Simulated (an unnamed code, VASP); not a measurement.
# YNi2B2C in two plane-wave programs, part 3 of 3

Aim: how closely do two programs agree when they are given the same cell, functional and k mesh?

VASP 6.6.1 and the unnamed code.

So far. Step 2 (unnamed code: single point, PBEsol, DFT+U): The run ends at a pressure of -4.84 GPa, with forces up to 0.26 eV/Å.

### Step 5. VASP: relaxation of cell and atoms, LDA, DFT+U

Level of this step: LDA, DFT+U (Ni d 6.2 eV), spin-polarised from a ferromagnetic start; plane waves and PAW (Y_sv, Ni, C, B) (VASP).

The relaxed volume is the usual yardstick between codes: its relative difference is about their pressure difference at one cell divided by the bulk modulus. The cell compared in this pair holds 59.17 Å³, against 65.32 Å³ for the pair before.

The input, INCAR:

```
SYSTEM = YNi2B2C
PREC = Accurate
ENCUT = 520
EDIFF = 1E-07
NELM = 100
ISMEAR = 0
SIGMA = 0.05
LREAL = .FALSE.
ALGO = Normal
GGA = CA
NBANDS = 31
ISPIN = 2
MAGMOM = 0 1 1 0 0 0
LDAU = .TRUE.
LDAUTYPE = 2
LDAUL = -1 2 -1 -1
LDAUU = 0 6.2 0 0
LDAUJ = 0 0 0 0
LDAUPRINT = 1
LASPH = .TRUE.
LMAXMIX = 4
LORBIT = 11
LWAVE = .FALSE.
LCHARG = .FALSE.
KPAR = 8
IBRION = 2
NSW = 50
ISIF = 3
EDIFFG = -0.002
```

The input, POSCAR:

```
YNi2B2C
1.0
   -1.7645219255      1.7645219255      4.7507079652
    1.7645219255     -1.7645219255      4.7507079652
    1.7645219255      1.7645219255     -4.7507079652
Y Ni C B
1 2 1 2
Direct
    0.5000000000      0.5000000000      0.0000000000
    0.2500000000      0.7500000000      0.5000000000
    0.7500000000      0.2500000000      0.5000000000
    0.0000000000      0.0000000000      0.0000000000
    0.8471727995      0.8471727995      0.0000000000
    0.1528272005      0.1528272005      0.0000000000
```

The input, KPOINTS:

```
Automatic mesh
0
Gamma
12 12 12
0 0 0
```

The projector-augmented-wave data sets are Y_sv, Ni, C and B (LDA family, release 64).

Run with:

```bash
$ mpirun -np 8 vasp_std
```

Numbers of over 12 decimals in the logs are rounded to 6 here.

Output:

```text
[banner, memory and clock lines left out]
running    8 mpi-ranks, on    1 nodes
[...]
[... a notice as in an earlier step ...]

 LDA part: xc-table for (Slater(with rela. corr.)+CA(PZ))
 , standard interpolation
 POSCAR, INCAR and KPOINTS ok, starting setup
[...]
entering main loop
       N       E                     dE             d eps       ncg     rms          rms(c)
DAV:   1     0.281807430298E+03    0.28181E+03   -0.19005E+04 20228   0.158E+03
DAV:   2    -0.188345217358E+02   -0.30064E+03   -0.28455E+03 20695   0.362E+02
DAV:   3    -0.477109087202E+02   -0.28876E+02   -0.28102E+02 26412   0.117E+02
DAV:   4    -0.489764946840E+02   -0.12656E+01   -0.12573E+01 28317   0.205E+01
[...]
DAV:  16    -0.416000993909E+02   -0.35480E-05   -0.59313E-06 30247   0.235E-02    0.707E-03
DAV:  17    -0.416001004313E+02   -0.10404E-05   -0.23738E-06 30047   0.145E-02    0.304E-03
DAV:  18    -0.416001004783E+02   -0.46910E-07   -0.37407E-07 19165   0.563E-03
   1 F= -.41600100E+02 E0= -.41599165E+02  d E =-.416001E+02  mag=    -0.0000
[... from here on, the cycles between the ionic steps are left out ...]
   3 F= -.41637481E+02 E0= -.41636579E+02  d E =-.373801E-01  mag=     0.0000
   4 F= -.41637482E+02 E0= -.41636579E+02  d E =-.373814E-01  mag=     0.0000
   5 F= -.41638580E+02 E0= -.41637685E+02  d E =-.109830E-02  mag=     0.0000
   6 F= -.41638912E+02 E0= -.41638013E+02  d E =-.142997E-02  mag=    -0.0000
   7 F= -.41639351E+02 E0= -.41638479E+02  d E =-.439590E-03  mag=     0.0000
   8 F= -.41640157E+02 E0= -.41639410E+02  d E =-.124488E-02  mag=    -0.0000
   9 F= -.41640196E+02 E0= -.41639461E+02  d E =-.128440E-02  mag=     0.0000
  10 F= -.41640199E+02 E0= -.41639464E+02  d E =-.128698E-02  mag=     0.0000
  11 F= -.41640093E+02 E0= -.41639352E+02  d E =0.105735E-03  mag=    -0.0000
  12 F= -.41640231E+02 E0= -.41639496E+02  d E =-.325602E-04  mag=     0.0000
[...]
reached required accuracy - stopping structural energy minimisation
```

OUTCAR, selected parts (step 5):

```text
  Total        0.0054476      0.0054476      0.0086231      0.0000000      0.0000000     -0.0000000
  in kB        0.1482204      0.1482204      0.2346200      0.0000000      0.0000000     -0.0000000
  external PRESSURE =       0.1770203 kB  Pullay stress =       0.0000000 kB

 POSITION                                       TOTAL-FORCE (eV/Angst)
 -----------------------------------------------------------------------------------
      0.00000      0.00000      4.73951         0.000000      0.000000     -0.000000
      1.76242      0.00000      2.36976         0.000000      0.000000     -0.000000
      0.00000      1.76242      2.36976         0.000000      0.000000     -0.000000
      0.00000      0.00000      0.00000         0.000000      0.000000      0.000000
      0.00000      0.00000      7.99407        -0.000000     -0.000000      0.001106
      0.00000      0.00000      1.48495        -0.000000     -0.000000     -0.001106
 -----------------------------------------------------------------------------------
    total drift:                                0.000000     -0.000000     -0.000000

  FREE ENERGIE OF THE ION-ELECTRON SYSTEM (eV)
  ---------------------------------------------------
  free  energy   TOTEN  =       -41.6402313917 eV

  energy  without entropy=      -41.6387609588  energy(sigma->0) =      -41.63949618

 reached required accuracy - stopping structural energy minimisation

 magnetization (x)
# of ion       s       p       d       f       tot
--------------------------------------------------
    1       -0.000  -0.000   0.000  -0.000   0.000
    2       -0.000  -0.000  -0.000   0.000  -0.000
    3       -0.000  -0.000  -0.000   0.000  -0.000
    4        0.000  -0.000   0.000   0.000  -0.000
    5        0.000   0.000   0.000   0.000   0.000
    6        0.000   0.000   0.000   0.000   0.000
--------------------------------------------------
tot         -0.000  -0.000   0.000  -0.000   0.000

[... 3 further parts left out ...]
[key lines of the parts left out:]
E-fermi :   7.8157
```

### Step 6. The unnamed code: relaxation of cell and atoms, LDA, DFT+U

The same cell, functional (in two slightly different forms), mesh and smearing now go to the unnamed code, which takes its cutoff from its data sets.

The cell comes out of the VASP series on this material, whose earlier steps may have relaxed, scaled or displaced it; both programs get it as it stands.

The input, input.yaml:

```yaml
crystal:
  lattice:
    - [-1.7645219255, 1.7645219255, 4.7507079652]
    - [1.7645219255, -1.7645219255, 4.7507079652]
    - [1.7645219255, 1.7645219255, -4.7507079652]
  atoms:
    - { symbol: "Y", position: [0.5, 0.5, 0.0] }
    - { symbol: Ni, position: [0.25, 0.75, 0.5], spin: 1.0 }
    - { symbol: Ni, position: [0.75, 0.25, 0.5], spin: 1.0 }
    - { symbol: C, position: [0.0, 0.0, 0.0] }
    - { symbol: B, position: [0.8471727995, 0.8471727995, 0.0] }
    - { symbol: B, position: [0.1528272005, 0.1528272005, 0.0] }
hamiltonian:
  xc: lda
  pseudopotentials: { kind: paw }
  hubbard: { sites: [{ species: Ni, l: d, u_eff: 6.2 }] }
magnetization:
  spin_polarized: true
kpoints:
  mp_grid: { grid: [12, 12, 12] }
scf:
  occupations: { method: gaussian, width: 0.05 }
relax:
  f_tol: 0.01
  max_steps: 60
  cell: { stress_tol: 0.05 }
output:
  forces: true
  stress: true
```

Run with:

```bash
$ dft run input.yaml --threads 4 --pin off --max-ram 9216MiB --backend cpu --events-out ev --progress --plain --runs-dir out
```

Output:

```text
[...]
cell:  # Å, volume = 61.7791 Å³
    - [-1.769403, 1.769403, 4.933189]
    - [1.769403, -1.769403, 4.933189]
    - [1.769403, 1.769403, -4.933189]
  atoms:
    - { symbol: Y, position: [0.5, 0.5, 0] }
    - { symbol: Ni, position: [0.250000, 0.75, 0.5] }
    - { symbol: Ni, position: [0.75, 0.250000, 0.5] }
    - { symbol: C, position: [0, 0, 0] }
    - { symbol: B, position: [0.850230, 0.850230, 0] }
    - { symbol: B, position: [0.149770, 0.149770, 0] }
[key lines of the parts left out:]
SCF converged after 5 iterations
Magnetization: -0.0000 μB (28.5000 up, 28.5000 down)
Free energy (F): -15832.188527 eV
Fermi energy:    14.654435 eV
P = ⅓ Tr σ = 0.0011 GPa (0.011 kbar)
```

The job ended after 3.7 min (4 threads of Arm Neoverse V1, shared host; peak memory 3.3 GiB).

### Step 7. Comparison

What differs besides the data sets and the points named for the pairs above, as far as they apply: the two LDA forms differ slightly; both relaxations stop at a tolerance, which leaves soft axes loose, and VASP keeps its plane-wave basis; the unnamed code makes its cores anew for this functional, VASP keeps those of its LDA data sets; the unnamed code adds a Pulay correction to the stress that steers its cell, VASP none. Total energies have different zeros and are not compared.

Both answers:

| quantity | unnamed code | VASP | difference |
| --- | --- | --- | --- |
| volume (Å³) | 61.78 | 58.89 | +4.91 % |
| edge a after relaxation, in the typed setting (Å) | 5.532 | 5.355 | +3.30 % |

The walks stopped with 0.00 GPa left in the unnamed code and 0.02 GPa in VASP; each walk ends within a tolerance, so the volume difference is uncertain by about these residues over the bulk modulus, most in soft cells.

### Step 8. Results

| Item | Value |
| --- | --- |
| r.m.s. force difference (single point, PBEsol, DFT+U) | 75 % of the r.m.s. force |
| difference in volume (relaxation of cell and atoms, LDA, DFT+U) | 4.9 % |

The r.m.s. force difference is 75 % of the r.m.s. force (single point, PBEsol, DFT+U), beyond the 3 % picked in this series as the mark of a large difference. 1 further run on this material is not shown. How closely two codes agree says nothing of how well the functional describes the real material.

[Lines on the potential files, build, host, timing and source positions are cut from VASP's logs without a mark.]

[Logs are printed without paths, hosts, clocks, repeated set-up lines and the standing remarks that a program may print on its own settings, such as how far it seeks lower states.]

[Hosts, paths, dates, database ids (printed as entryN), source tags and the programs' standing remarks are cut or masked in the printed files.]
